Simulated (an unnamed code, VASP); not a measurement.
## Cross-check of LaBi between VASP and the unnamed code

Aim: how closely do two programs agree when they are given the same cell, functional and k mesh?

Main program and level: unnamed code; plane waves, with VASP 6.6.1 beside it; relaxation of cell and atoms at PBEsol, spin-orbit coupling.

The database entry behind the starting cell differs from later determinations by our own check (about 0.2 % short), so it need not match the best structure at ambient conditions.

### 1. Set-up

It takes space group Fm-3m (No. 225, cubic). Conventional cell: a = 6.565 Å, b = 6.565 Å, c = 6.565 Å, α = 90.00°, β = 90.00°, γ = 90.00°. Bi has 6 La at 3.28 Å nearest. La has 6 Bi at 3.28 Å nearest. Farther neighbours are not listed.

Structure file:

```cif
data_structure
_symmetry_space_group_name_H-M 'Fm-3m'
_symmetry_Int_Tables_number 225
_cell_length_a 6.5650
_cell_length_b 6.5650
_cell_length_c 6.5650
_cell_angle_alpha 90.000
_cell_angle_beta 90.000
_cell_angle_gamma 90.000
_cell_volume 282.95
loop_
_atom_site_label
_atom_site_type_symbol
_atom_site_symmetry_multiplicity
_atom_site_Wyckoff_symbol
_atom_site_fract_x
_atom_site_fract_y
_atom_site_fract_z
_atom_site_occupancy
Bi1 Bi 4 b 0.50000 0.00000 0.00000 1
La1 La 4 a 0.00000 0.00000 0.00000 1
```

### 2. VASP: relaxation of cell and atoms, PBEsol, spin-orbit coupling

The relaxed volume is the usual yardstick between codes: its relative difference is about their pressure difference at one cell divided by the bulk modulus.

Lines of VASP's logs that name or quote its potential files are left out.

File INCAR:

```
SYSTEM = LaBi
PREC = Accurate
ENCUT = 450
EDIFF = 1E-06
NELM = 100
ISMEAR = 1
SIGMA = 0.15
LREAL = .FALSE.
ALGO = Normal
GGA = PS
LNONCOLLINEAR = .TRUE.
MAGMOM = 0 0 0 0 0 0
NBANDS = 38
GGA_COMPAT = .FALSE.
LASPH = .TRUE.
LSORBIT = .TRUE.
LMAXMIX = 6
LORBIT = 11
LWAVE = .FALSE.
LCHARG = .FALSE.
KPAR = 2
IBRION = 2
NSW = 50
ISIF = 3
EDIFFG = -0.01
```

File POSCAR:

```
LaBi
1.0
    0.0000000000      3.2825000000      3.2825000000
    3.2825000000      0.0000000000      3.2825000000
    3.2825000000      3.2825000000      0.0000000000
Bi La
1 1
Direct
    0.5000000000      0.5000000000      0.5000000000
    0.0000000000      0.0000000000      0.0000000000
```

File KPOINTS:

```
Automatic mesh
0
Gamma
10 10 10
0 0 0
```

PAW data sets: Bi_d and La (PBE family, release 64).

Launch:

```bash
$ mpirun -np 2 vasp_ncl
```

Numbers of over 12 decimals in the logs are rounded to 6 here.

Output:

```text
[banner, memory and clock lines left out]
running    2 mpi-ranks, on    1 nodes
 distrk:  each k-point on    1 cores,    2 groups
 distr:  one band on    1 cores,    1 groups

 POSCAR found type information on POSCAR BiLa
 POSCAR found :  2 types and       2 ions
|                                                                             |
|               ----> ADVICE to this user running VASP <----                  |
|                                                                             |
|     You enforced a specific xc type in the INCAR file but a different       |
|     [... a line on the potential file left out ...]
|     I HOPE YOU KNOW WHAT YOU ARE DOING!                                     |
|                                                                             |

 LDA part: xc-table for (Slater+PW92), standard interpolation
 POSCAR, INCAR and KPOINTS ok, starting setup
 FFT: planning ... GRIDC
 FFT: planning ... GRID_SOFT
 FFT: planning ... GRID
 WAVECAR not read
 entering main loop
       N       E                     dE             d eps       ncg     rms          rms(c)
DAV:   1     0.312886111920E+03    0.31289E+03   -0.96660E+03  3596   0.173E+03
DAV:   2     0.411236701104E+02   -0.27176E+03   -0.26021E+03  4236   0.403E+02
DAV:   3    -0.897496407625E+01   -0.50099E+02   -0.48939E+02  4856   0.214E+02
DAV:   4    -0.125507218133E+02   -0.35758E+01   -0.35510E+01  6062   0.578E+01
DAV:   5    -0.128975138663E+02   -0.34679E+00   -0.34634E+00  6786   0.150E+01    0.301E+00
DAV:   6    -0.128771096344E+02    0.20404E-01   -0.55782E-01  6472   0.496E+00    0.161E+00
DAV:   7    -0.128553785889E+02    0.21731E-01   -0.95897E-02  6376   0.296E+00    0.723E-01
DAV:   8    -0.128562395869E+02   -0.86100E-03   -0.10074E-02  6848   0.916E-01    0.251E-01
DAV:   9    -0.128567721744E+02   -0.53259E-03   -0.11409E-03  6384   0.277E-01    0.131E-01
DAV:  10    -0.128571296356E+02   -0.35746E-03   -0.12696E-03  6112   0.227E-01    0.339E-02
DAV:  11    -0.128572013865E+02   -0.71751E-04   -0.29929E-04  7064   0.970E-02    0.234E-02
DAV:  12    -0.128572076308E+02   -0.62443E-05   -0.18880E-05  5960   0.288E-02    0.215E-02
DAV:  13    -0.128572289221E+02   -0.21291E-04   -0.10926E-04  5288   0.596E-02    0.571E-03
DAV:  14    -0.128572306361E+02   -0.17140E-05   -0.27843E-05  6120   0.297E-02    0.304E-03
DAV:  15    -0.128572306727E+02   -0.36577E-07   -0.19342E-06  4856   0.112E-02
   1 F= -.12857231E+02 E0= -.12857385E+02  d E =-.128572E+02  mag=     0.0000     0.0000    -0.0000
 curvature:   0.00 expect dE= 0.000E+00 dE for cont linesearch  0.000E+00
 trial: gam= 0.00000 g(F)=  0.810E-60 g(S)=  0.371E-02 ort = 0.000E+00 (trialstep = 0.100E+01)
 search vector abs. value=  0.371E-02
 bond charge predicted
       N       E                     dE             d eps       ncg     rms          rms(c)
DAV:   1    -0.129255157139E+02   -0.68285E-01   -0.19834E+00  4482   0.175E+01    0.131E+00
DAV:   2    -0.128687607842E+02    0.56755E-01   -0.14095E-01  4908   0.617E+00    0.561E-01
DAV:   3    -0.128576170203E+02    0.11144E-01   -0.65641E-02  5282   0.336E+00    0.734E-02
DAV:   4    -0.128578240689E+02   -0.20705E-03   -0.39555E-03  5938   0.861E-01    0.416E-02
DAV:   5    -0.128578394628E+02   -0.15394E-04   -0.36546E-04  6606   0.193E-01    0.311E-02
DAV:   6    -0.128578634153E+02   -0.23953E-04   -0.18428E-04  5852   0.132E-01    0.151E-02
DAV:   7    -0.128578679044E+02   -0.44890E-05   -0.29444E-05  6448   0.487E-02    0.619E-03
DAV:   8    -0.128578703961E+02   -0.24917E-05   -0.25425E-05  5676   0.572E-02    0.639E-03
DAV:   9    -0.128578683230E+02    0.20731E-05   -0.65973E-06  5730   0.376E-02    0.199E-03
DAV:  10    -0.128578684628E+02   -0.13985E-06   -0.47016E-07  3514   0.901E-03
   2 F= -.12857868E+02 E0= -.12857977E+02  d E =-.637790E-03  mag=    -0.0000     0.0000     0.0000
 trial-energy change:   -0.000638  1 .order   -0.000565   -0.003706    0.002577
 step:   0.6065(harm=  0.5899)  dis= 0.00000  next Energy=   -12.858371 (dE=-0.114E-02)
 bond charge predicted
       N       E                     dE             d eps       ncg     rms          rms(c)
DAV:   1    -0.128688258575E+02   -0.10958E-01   -0.31056E-01  4396   0.706E+00    0.511E-01
DAV:   2    -0.128600464667E+02    0.87794E-02   -0.21503E-02  4736   0.240E+00    0.219E-01
DAV:   3    -0.128583534564E+02    0.16930E-02   -0.10276E-02  5182   0.134E+00    0.308E-02
DAV:   4    -0.128583680983E+02   -0.14642E-04   -0.58854E-04  5894   0.344E-01    0.172E-02
DAV:   5    -0.128583639457E+02    0.41526E-05   -0.58747E-05  6586   0.783E-02    0.129E-02
DAV:   6    -0.128583564601E+02    0.74856E-05   -0.33540E-05  5674   0.571E-02    0.668E-03
DAV:   7    -0.128583551939E+02    0.12662E-05   -0.42621E-06  5298   0.180E-02    0.268E-03
DAV:   8    -0.128583547934E+02    0.40047E-06   -0.46501E-06  5676   0.246E-02
   3 F= -.12858355E+02 E0= -.12858482E+02  d E =-.112412E-02  mag=     0.0000     0.0000    -0.0000
 curvature:  -0.29 expect dE=-0.450E-05 dE for cont linesearch -0.450E-05
 trial: gam=-0.06010 g(F)=  0.528E-59 g(S)=  0.153E-04 ort = 0.238E-03 (trialstep = 0.921E+00)
 search vector abs. value=  0.632E-07
 reached required accuracy - stopping structural energy minimisation
```

OUTCAR, selected parts (step 2):

```text
ion  position               nearest neighbor table
   1  0.500  0.500  0.500-   2 3.28   2 3.28   2 3.28   2 3.28   2 3.28   2 3.28
   2  0.000  0.000  0.000-   1 3.28   1 3.28   1 3.28   1 3.28   1 3.28   1 3.28

  LATTYP: Found a face centered cubic cell.
 ALAT       =     6.5650000000

 Subroutine GETGRP returns: Found 48 space group operations
 (whereof 48 operations were pure point group operations)

The static configuration has the point symmetry O_h .

 Found     47 irreducible k-points:

   k-points           NKPTS =     47   k-points in BZ     NKDIM =     47   number of bands    NBANDS=     38

   dimension x,y,z NGX =    32 NGY =   32 NGZ =   32
   dimension x,y,z NGXF=    64 NGYF=   64 NGZF=   64

   ENCUT  =  450.0 eV  33.07 Ry    5.75 a.u.   8.03  8.03  8.03*2*pi/ulx,y,z

   NELECT =      26.0000    total number of electrons

 k-points in reciprocal lattice and weights: Automatic mesh
   0.00000000  0.00000000  0.00000000       0.001
   0.10000000  0.00000000  0.00000000       0.008
   0.20000000  0.00000000  0.00000000       0.008
   0.30000000  0.00000000  0.00000000       0.008
   0.40000000  0.00000000  0.00000000       0.008
   0.50000000  0.00000000  0.00000000       0.004
   0.10000000  0.10000000  0.00000000       0.006
   0.20000000  0.10000000  0.00000000       0.024
   0.30000000  0.10000000  0.00000000       0.024
[...]
-0.30000000  0.40000000  0.20000000       0.024
  -0.30000000  0.50000000  0.20000000       0.012

 average (electrostatic) potential at core
       1-102.4286       2 -97.1588

 E-fermi :   7.1338

 k-point     1 :       0.0000    0.0000    0.0000
  band No.  band energies     occupation
    ...
     18      -8.6649      1.00000
     19      -3.5790      1.00000
     20      -3.5790      1.00000
     21       5.9614      1.00000
     22       5.9614      1.00000
     23       7.5891     -0.00008
     24       7.5891     -0.00008
     25       7.5891     -0.00008
     26       7.5891     -0.00008
     27       8.0551     -0.00000
    ...

 k-point     2 :       0.1000    0.0000    0.0000
  band No.  band energies     occupation
    ...
     20      -3.4804      1.00000
     21       5.6284      1.00000
     22       5.6284      1.00000
     23       6.9725      1.03129
     24       6.9725      1.03129
     25       7.1884      0.21362
     26       7.1884      0.21362
     27       8.1092     -0.00000
     28       8.1092     -0.00000
     29       8.1911     -0.00000
    ...

 k-point     3 :       0.2000    0.0000    0.0000
  band No.  band energies     occupation
    ...
     22       4.9050      1.00000
     23       6.0920      1.00000
     24       6.0920      1.00000
     25       6.5468      1.00000
     26       6.5468      1.00000
     27       8.1483     -0.00000
     28       8.1483     -0.00000
     29       8.4383     -0.00000
     30       8.4383     -0.00000
     31       8.4871     -0.00000
    ...

  Total       -0.0145348     -0.0145348     -0.0145348      0.0000000      0.0000000     -0.0000000
  in kB       -0.3325044     -0.3325044     -0.3325044      0.0000000      0.0000000     -0.0000000
  external PRESSURE =      -0.3325044 kB  Pullay stress =       0.0000000 kB

  energy-cutoff  :      450.00
  volume of cell :       70.04
      direct lattice vectors                 reciprocal lattice vectors
    -0.000000000  3.271631423  3.271631423    -0.152828951  0.152828951  0.152828951
     3.271631423  0.000000000  3.271631423     0.152828951 -0.152828951  0.152828951
     3.271631423  3.271631423 -0.000000000     0.152828951  0.152828951 -0.152828951

 POSITION                                       TOTAL-FORCE (eV/Angst)
 -----------------------------------------------------------------------------------
      3.27163      3.27163      3.27163        -0.000000     -0.000000     -0.000000
      0.00000      0.00000      0.00000         0.000000      0.000000      0.000000
 -----------------------------------------------------------------------------------
    total drift:                               -0.000000     -0.000000     -0.000000

  FREE ENERGIE OF THE ION-ELECTRON SYSTEM (eV)
  ---------------------------------------------------
  free  energy   TOTEN  =       -12.8583547934 eV

  energy  without entropy=      -12.8587376412  energy(sigma->0) =      -12.85848241

 reached required accuracy - stopping structural energy minimisation

 Spin-Orbit-Coupling matrix elements
 Ion:    1  E_soc:     -1.5972525
 Ion:    2  E_soc:     -0.6138024

 total charge
# of ion       s       p       d       f       tot
--------------------------------------------------
    1        1.429   1.726   9.885   0.000  13.040
    2        2.028   5.629   0.717   0.116   8.489
--------------------------------------------------
tot          3.457   7.355  10.602   0.116  21.529

 magnetization (x)
# of ion       s       p       d       f       tot
--------------------------------------------------
    1       -0.000   0.000  -0.000   0.000  -0.000
    2        0.000   0.000  -0.000   0.000   0.000
--------------------------------------------------
tot         -0.000   0.000  -0.000   0.000  -0.000

 magnetization (y)
# of ion       s       p       d       f       tot
--------------------------------------------------
    1        0.000   0.000   0.000   0.000   0.000
    2        0.000   0.000  -0.000  -0.000   0.000
--------------------------------------------------
tot          0.000   0.000  -0.000  -0.000   0.000

 magnetization (z)
# of ion       s       p       d       f       tot
--------------------------------------------------
    1        0.000   0.000  -0.000   0.000   0.000
    2       -0.000   0.000  -0.000   0.000  -0.000
--------------------------------------------------
tot          0.000   0.000  -0.000   0.000   0.000

[... 3 further parts left out ...]
```

CONTCAR:

```
LaBi
   1.00000000000000
    -0.0000000000000000    3.2716314227511232    3.2716314227511232
     3.2716314227511232    0.0000000000000000    3.2716314227511232
     3.2716314227511232    3.2716314227511232   -0.0000000000000000
  Bi              La
     1     1
Direct
     0.5000000000000000    0.5000000000000000    0.5000000000000000
     0.0000000000000000    0.0000000000000000    0.0000000000000000
```

The run keeps the 48 symmetry operations of its start, so it cannot find a distortion of lower symmetry.

(Continued in part 2 of 2.)

[Lines on the potential files, build, host, timing and source positions are cut from VASP's logs without a mark.]

[Logs are printed without paths, hosts, clocks, repeated set-up lines and the standing remarks that a program may print on its own settings, such as how far it seeks lower states.]

[Hosts, paths, dates, database ids (printed as entryN), source tags and the programs' standing remarks are cut or masked in the printed files.]
